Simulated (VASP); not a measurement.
# Ta3Ru2 (P4mm) in VASP: single point with PBEsol

Aim: the single point of Ta3Ru2 with PBEsol.

Everything below comes from runs of VASP 6.6.1. Logs are shortened: lines on timing, memory, paths and dates and some standing lists are left out, and cuts for length are marked.

## Step 1: The cell of the first run

Symmetry: P4mm, No. 99, tetragonal system. Conventional cell: a = 3.189 Å, b = 3.189 Å, c = 18.636 Å, α = 90.00°, β = 90.00°, γ = 90.00°. Within 3.7 Å of Ta (site symmetry 4mm) lie 4 Ru at 2.78 Å and 9 Ta at 2.79 to 3.19 Å. Within 3.7 Å of Ta (site symmetry 4mm) lie 4 Ru at 2.78 Å and 5 Ta at 3.13 to 3.19 Å. Within 3.6 Å of Ta (site symmetry 4mm) lie 8 Ru at 2.71 to 2.72 Å and 6 Ta at 3.05 to 3.19 Å. Within 3.6 Å of Ta (site symmetry 4mm) lie 8 Ru at 2.72 Å and 6 Ta at 3.05 to 3.19 Å. Within 3.6 Å of Ta (site symmetry 4mm) lie 8 Ru at 2.71 to 2.72 Å and 6 Ta at 3.05 to 3.19 Å. Ta (site symmetry 4mm) has 8 Ta at 2.79 to 3.19 Å and 1 Ru at 3.26 Å within 3.7 Å. Ru (site symmetry 4mm) has 8 Ta at 2.71 to 2.78 Å and 5 Ru at 3.03 to 3.19 Å within 3.6 Å. Within 3.6 Å of Ru (site symmetry 4mm) lie 8 Ta at 2.72 Å and 6 Ru at 3.03 to 3.19 Å.

## Step 2: Single point, PBEsol (the distance across one plane changed)

Input file INCAR:

```
  ALGO = Normal
  EDIFF = 1E-6
  ENCUT = 500
  GGA = PS
  GGA_COMPAT = False
  ISIF = 2
  ISMEAR = 0
  LASPH = True
  LCHARG = True
  LELF = True
  LREAL = False
  LVHAR = True
  LWAVE = False
  NBANDS = 72
  NELM = 120
  PREC = Accurate
  SIGMA = 0.15
```

Input file KPOINTS:

```
k-points
0
Gamma
  12 12 3
```

Input file POSCAR:

```
Ta3Ru2
1.0
   -3.1889496264      0.0000000000      0.0000000000
    0.0000000000     -3.1889496264      0.0000000000
    0.0000000000      0.0000000000     18.6359032188
Ta Ru
6 4
Direct
    1.0000000000      0.0000000000      0.7071316044
    1.0000000000      0.0000000000      0.0439594695
    1.0000000000      1.0000000000      0.2117288334
    1.0000000000      1.0000000000      0.3755455369
    1.0000000000      1.0000000000      0.5393622405
    0.5000000000      0.5000000000      0.7950557435
    0.5000000000      0.5000000000      0.1311965951
    0.5000000000      0.5000000000      0.2938181948
    0.5000000000      0.5000000000      0.4572728791
    0.5000000000      0.5000000000      0.6198944788
```

Potentials or basis: VASP PAW PBE potentials, release 64 (Ta_pv, Ru_pv).

On the command line:

```
$ cat potpaw_PBE.64/Ta_pv/POTCAR potpaw_PBE.64/Ru_pv/POTCAR > POTCAR
$ mpirun -np 1 vasp_std > vasp.out
```

OUTCAR:

```text
EDIFF = 1E-6
   ENCUT = 500
   GGA = PS
   ISIF = 2
   ISMEAR = 0
   LASPH = True
   LREAL = False
   NELM = 120
   PREC = Accurate

 ion  position               nearest neighbor table
   1  0.000  0.000  0.707-  10 2.78  10 2.78  10 2.78  10 2.78   6 2.79   6 2.79   6 2.79   6 2.79
                             5 3.13
   2  0.000  0.000  0.044-   7 2.78   7 2.78   7 2.78   7 2.78   3 3.13
   3  0.000  0.000  0.212-   7 2.71   7 2.71   7 2.71   7 2.71   8 2.72   8 2.72   8 2.72   8 2.72
                             4 3.05   2 3.13
   4  0.000  0.000  0.376-   8 2.72   8 2.72   8 2.72   8 2.72   9 2.72   9 2.72   9 2.72   9 2.72
                             3 3.05   5 3.05
   5  0.000  0.000  0.539-  10 2.71  10 2.71  10 2.71  10 2.71   9 2.72   9 2.72   9 2.72   9 2.72
                             4 3.05   1 3.13
   6  0.500  0.500  0.795-   1 2.79   1 2.79   1 2.79   1 2.79  10 3.26
   7  0.500  0.500  0.131-   3 2.71   3 2.71   3 2.71   3 2.71   2 2.78   2 2.78   2 2.78   2 2.78
                             8 3.03
   8  0.500  0.500  0.294-   4 2.72   4 2.72   4 2.72   4 2.72   3 2.72   3 2.72   3 2.72   3 2.72
                             7 3.03   9 3.05
   9  0.500  0.500  0.457-   4 2.72   4 2.72   4 2.72   4 2.72   5 2.72   5 2.72   5 2.72   5 2.72
                            10 3.03   8 3.05
  10  0.500  0.500  0.620-   5 2.71   5 2.71   5 2.71   5 2.71   1 2.78   1 2.78   1 2.78   1 2.78
                             9 3.03   6 3.26

  LATTYP: Found a simple tetragonal cell.
 ALAT       =     3.1889496264
 C/A-ratio  =     5.8439001559

  Lattice vectors:

 A1 = (  -3.1889496264,   0.0000000000,   0.0000000000)
 A2 = (   0.0000000000,  -3.1889496264,   0.0000000000)
 A3 = (   0.0000000000,   0.0000000000,  18.6359032188)

Analysis of symmetry for initial positions (statically):
=====================================================================
 Subroutine PRICEL returns:
 Original cell was already a primitive cell.

 Routine SETGRP: Setting up the symmetry group for a
 simple tetragonal supercell.

 Subroutine GETGRP returns: Found  8 space group operations
 (whereof  8 operations were pure point group operations)
 out of a pool of 16 trial point group operations.

The static configuration has the point symmetry C_4v.

Analysis of symmetry for dynamics (positions and initial velocities):
=====================================================================
 Subroutine PRICEL returns:
 Original cell was already a primitive cell.

 Routine SETGRP: Setting up the symmetry group for a
 simple tetragonal supercell.

 Subroutine GETGRP returns: Found  8 space group operations
 (whereof  8 operations were pure point group operations)
 out of a pool of 16 trial point group operations.

The dynamic configuration has the point symmetry C_4v.

 Subroutine INISYM returns: Found  8 space group operations
 (whereof  8 operations are pure point group operations),
 and found     1 'primitive' translations

----------------------------------------------------------------------------------------

                                     Primitive cell

  volume of cell :     189.5159

  direct lattice vectors                    reciprocal lattice vectors
    -3.188949626  0.000000000  0.000000000    -0.313582877  0.000000000  0.000000000
     0.000000000 -3.188949626  0.000000000     0.000000000 -0.313582877  0.000000000
     0.000000000  0.000000000 18.635903219     0.000000000  0.000000000  0.053659862

  length of vectors
     3.188949626  3.188949626 18.635903219     0.313582877  0.313582877  0.053659862

  position of ions in fractional coordinates (direct lattice)
     0.000000000  0.000000000  0.707131604
     0.000000000  0.000000000  0.043959470
     0.000000000  0.000000000  0.211728833
     0.000000000  0.000000000  0.375545537
     0.000000000  0.000000000  0.539362240
     0.500000000  0.500000000  0.795055744
     0.500000000  0.500000000  0.131196595
     0.500000000  0.500000000  0.293818195
     0.500000000  0.500000000  0.457272879
     0.500000000  0.500000000  0.619894479

  ion indices of the primitive-cell ions
   primitive index   ion index
                 1           1
                 2           2
                 3           3
                 4           4
                 5           5
                 6           6
                 7           7
                 8           8
                 9           9
                10          10

----------------------------------------------------------------------------------------

 KPOINTS: k-points

Automatic generation of k-mesh.
 Grid dimensions read from file:
 generate k-points for:   12   12    3

 Generating k-lattice:

  Cartesian coordinates                     Fractional coordinates (reciprocal lattice)
    -0.026131906  0.000000000  0.000000000     0.083333333  0.000000000  0.000000000
     0.000000000 -0.026131906  0.000000000     0.000000000  0.083333333  0.000000000
     0.000000000  0.000000000  0.017886621     0.000000000  0.000000000  0.333333333

  Length of vectors
     0.026131906  0.026131906  0.017886621

  Shift w.r.t. Gamma in fractional coordinates (k-lattice)
     0.000000000  0.000000000  0.000000000

 Subroutine IBZKPT returns following result:
 ===========================================

 Found     56 irreducible k-points:

 Following reciprocal coordinates:
            Coordinates               Weight
  0.000000  0.000000  0.000000      1.000000
  0.083333  0.000000  0.000000      4.000000
  0.166667  0.000000  0.000000      4.000000
  0.250000  0.000000  0.000000      4.000000
  0.333333  0.000000  0.000000      4.000000
  0.416667  0.000000  0.000000      4.000000
[... 16 lines left out ...]
  0.333333  0.333333  0.000000      4.000000
  0.416667  0.333333  0.000000      8.000000
 [... further k-points ...]
   k-points           NKPTS =     56   k-points in BZ     NKDIM =     56   number of bands    NBANDS=     72
   number of dos      NEDOS =    301   number of ions     NIONS =     10
   total plane-waves  NPLWV =  80640
   dimension x,y,z NGX =    24 NGY =   24 NGZ =  140
   dimension x,y,z NGXF=    48 NGYF=   48 NGZF=  280
   ions per type =               6   4
   NGX,Y,Z   is equivalent  to a cutoff of  12.51, 12.51, 12.49 a.u.
   NGXF,Y,Z  is equivalent  to a cutoff of  25.02, 25.02, 24.98 a.u.
 SYSTEM =  unknown system
   PREC   = accura    normal or accurate (medium, high low for compatibility)
   ISTART =      0    job   : 0-new  1-cont  2-samecut
   ICHARG =      2    charge: 1-file 2-atom 10-const
   ISPIN  =      1    spin polarized calculation?
   LNONCOLLINEAR =      F non collinear calculations
   LSORBIT =      F    spin-orbit coupling
   LASPH  =      T    aspherical Exc in radial PAW
   ENCUT  =  500.0 eV  36.75 Ry    6.06 a.u.   5.81  5.81 33.98*2*pi/ulx,y,z
   NELM   =    120;   NELMIN=  2; NELMDL= -5     # of ELM steps
   EDIFF  = 0.1E-05   stopping-criterion for ELM
   LREAL  =      F    real-space projection
   EDIFFG = 0.1E-04   stopping-criterion for IOM
   NSW    =      0    number of steps for IOM
   IBRION =     -1    ionic relax: 0-MD 1-quasi-New 2-CG
   NFREE  =      0    steps in history (QN), initial steepest desc. (CG)
   ISIF   =      2    stress and relaxation
   ISYM   =      2    0-nonsym 1-usesym 2-fastsym
   POTIM  = 0.5000    time-step for ionic-motion
   TEBEG  =    0.0;   TEEND  =   0.0 temperature during run
   PSTRESS=    0.0 pullay stress
   NELECT =     122.0000    total number of electrons
   NUPDOWN=      -1.0000    fix difference up-down
   EMIN   =  10.00;   EMAX   =-10.00  energy-range for DOS
   EFERMI =   0.00;   METHOD = LEGACY
   ISMEAR =     0;   SIGMA  =   0.15  broadening in eV -4-tet -1-fermi 0-gaus
   EFERMI_NEDOS =   21; number of points for ismear=-14 and -15
   IALGO  =     38    algorithm
   IMIX   =      4    mixing-type and parameters
     AMIX     =   0.40;   BMIX     =  1.00
     AMIX_MAG =   1.60;   BMIX_MAG =  1.00
  volume/ion in A,a.u.               =      18.95       127.89
  Fermi-wavevector in a.u.,A,eV,Ry     =   1.413555  2.671232 27.186332  1.998139
  Thomas-Fermi vector in A             =   2.535189
   LORBIT       =      0    0 simple, 1 ext, 2 COOP (PROOUT), +10 PAW based schemes
   GGA     = PS    functional components
   LHFCALC =     F    Hartree Fock is set to
   AEXX    =    0.0000 exact exchange contribution
   IVDW    =     0    specifies the selected vdW correction
   LEPSILON=     F    determine dielectric tensor
   LRPA    =     F    only Hartree local field effects (RPA)
 non-spin polarized calculation
 Gauss-broadening in eV      SIGMA  =   0.15
  energy-cutoff  :      500.00
  volume of cell :      189.52
 maximum number of plane-waves:      4884
 NGX is ok and might be reduce to    24
   NGX = 11   NGY = 11   NGZ = 67

 number of electron     121.9999979 magnetization

 Free energy of the ion-electron system (eV)
  ---------------------------------------------------
  ext. energy  EPLUGINS =         0.00000000
  ---------------------------------------------------
  free energy    TOTEN  =      -114.17548184 eV

  energy without entropy =     -114.01626211  energy(sigma->0) =     -114.09587198

 E-fermi :   6.9003     XC(G=0): -12.0987

 val. band max:        6.8975505311   @ k =   0.2500   0.0833   0.0000
 cond. band min:       6.9055991035   @ k =   0.4167   0.4167   0.0000
 fundamental gap:      0.0080485724
 Fermi energy:         6.9002723216

 k-point     1 :       0.0000    0.0000    0.0000
  band No.  band energies     occupation
      1     -36.3293      2.00000
      2     -36.2632      2.00000
      3     -36.2430      2.00000
      4     -36.2430      2.00000
      5     -36.2291      2.00000
      6     -36.2291      2.00000
[... 64 lines left out ...]
     71       8.1897      0.00000
     72       8.2168      0.00000

 k-point     2 :       0.0833    0.0000    0.0000
  band No.  band energies     occupation
      1     -36.3300      2.00000
      2     -36.2635      2.00000
      3     -36.2495      2.00000
      4     -36.2417      2.00000
      5     -36.2366      2.00000
      6     -36.2282      2.00000
[... 64 lines left out ...]
     71       8.1724      0.00000
     72       8.2709      0.00000

 k-point     3 :       0.1667    0.0000    0.0000
  band No.  band energies     occupation
      1     -36.3321      2.00000
      2     -36.2682      2.00000
      3     -36.2653      2.00000
      4     -36.2551      2.00000
      5     -36.2383      2.00000
      6     -36.2257      2.00000
[... 1564 lines left out ...]
     71       8.0573      0.00000
     72       8.1652      0.00000

 k-point    24 :       0.4167    0.3333    0.0000
  band No.  band energies     occupation
      1     -36.3379      2.00000
      2     -36.3232      2.00000
      3     -36.3201      2.00000
      4     -36.3158      2.00000
      5     -36.3000      2.00000
      6     -36.2474      2.00000
[... 64 lines left out ...]
     71       8.3189      0.00000
     72       8.5292      0.00000

 [... further k-points ...]

------------------------ aborting loop because EDIFF is reached ----------------------------------------

  FORCE on cell =-STRESS in cart. coord.  units (eV):
  Direction    XX          YY          ZZ          XY          YZ          ZX
  --------------------------------------------------------------------------------------
  -------------------------------------------------------------------------------------
  Total       -8.6955341     -8.6955341     -4.9906735      0.0000000      0.0000000      0.0000000
  in kB      -73.5124809    -73.5124809    -42.1914040      0.0000000      0.0000000      0.0000000
  external PRESSURE =     -63.0721219 kB  Pullay stress =       0.0000000 kB

 VOLUME and BASIS-vectors are now :
 -----------------------------------------------------------------------------
  energy-cutoff  :      500.00
  volume of cell :      189.52
      direct lattice vectors                 reciprocal lattice vectors
    -3.188949626  0.000000000  0.000000000    -0.313582877  0.000000000  0.000000000
     0.000000000 -3.188949626  0.000000000     0.000000000 -0.313582877  0.000000000
     0.000000000  0.000000000 18.635903219     0.000000000  0.000000000  0.053659862

 POSITION                                       TOTAL-FORCE (eV/Angst)
 -----------------------------------------------------------------------------------
      0.00000      0.00000     13.17804         0.000000      0.000000      0.111345
      0.00000      0.00000      0.81922         0.000000      0.000000      0.501843
      0.00000      0.00000      3.94576         0.000000      0.000000     -0.375318
      0.00000      0.00000      6.99863         0.000000      0.000000      0.271054
      0.00000      0.00000     10.05150         0.000000      0.000000      0.048166
     -1.59447     -1.59447     14.81658         0.000000     -0.000000      0.213493
     -1.59447     -1.59447      2.44497         0.000000      0.000000     -0.708726
     -1.59447     -1.59447      5.47557        -0.000000     -0.000000     -0.074146
     -1.59447     -1.59447      8.52169         0.000000      0.000000     -0.062931
     -1.59447     -1.59447     11.55229         0.000000      0.000000      0.075220
 -----------------------------------------------------------------------------------
    total drift:                               -0.000000      0.000000      0.000186

  FREE ENERGIE OF THE ION-ELECTRON SYSTEM (eV)
  ---------------------------------------------------
  free  energy   TOTEN  =      -114.1754818408 eV

  energy  without entropy=     -114.0162621094  energy(sigma->0) =     -114.09587198
```

Wall time 33 min (1 thread of Oxide Virtual Turin-like, shared host); peak memory 0.59 GiB.

Results:

- Free energy: -114.1755 eV
- Pressure: -6.3 GPa
- Largest force: 0.709 eV/Å
- Band gap on the k mesh: zero (bands 61 and 62 overlap by 0.39 eV)

Forces on the atoms (eV/Å):
```
Ta   0.000  0.000  0.111
Ta   0.000  0.000  0.502
Ta   0.000  0.000 -0.375
Ta   0.000  0.000  0.271
Ta   0.000  0.000  0.048
Ta   0.000  0.000  0.213
Ru   0.000  0.000 -0.709
Ru   0.000  0.000 -0.074
Ru   0.000  0.000 -0.063
Ru   0.000  0.000  0.075
```

Stress tensor (GPa, compression positive):
```
-7.35  0.00  0.00
 0.00 -7.35  0.00
 0.00  0.00 -4.22
```

Levels at points of the mesh, in eV from the Fermi level:
| k point | band 58 | band 59 | band 60 | band 61 | band 62 | band 63 | band 64 | band 65 |
| --- | --- | --- | --- | --- | --- | --- | --- | --- |
| (0.00, 0.00, 0.00) | -1.54 | -1.09 | -0.96 | -0.07 | -0.07 | 0.03 | 0.34 | 0.34 |
| (0.50, 0.00, 0.00) | -0.55 | -0.34 | -0.32 | -0.19 | -0.16 | -0.02 | 0.10 | 0.19 |
| (0.50, 0.50, 0.00) | -0.39 | -0.27 | -0.25 | -0.17 | -0.06 | -0.06 | -0.05 | 0.10 |

Caveat: the cell differs from its parent crystal (the distance across one plane changed); the cell stands under tension; the PAW data sets were made with another functional, which shifts forces and pressure a little; spin-orbit coupling is left out, which moves the levels of the heavy elements.
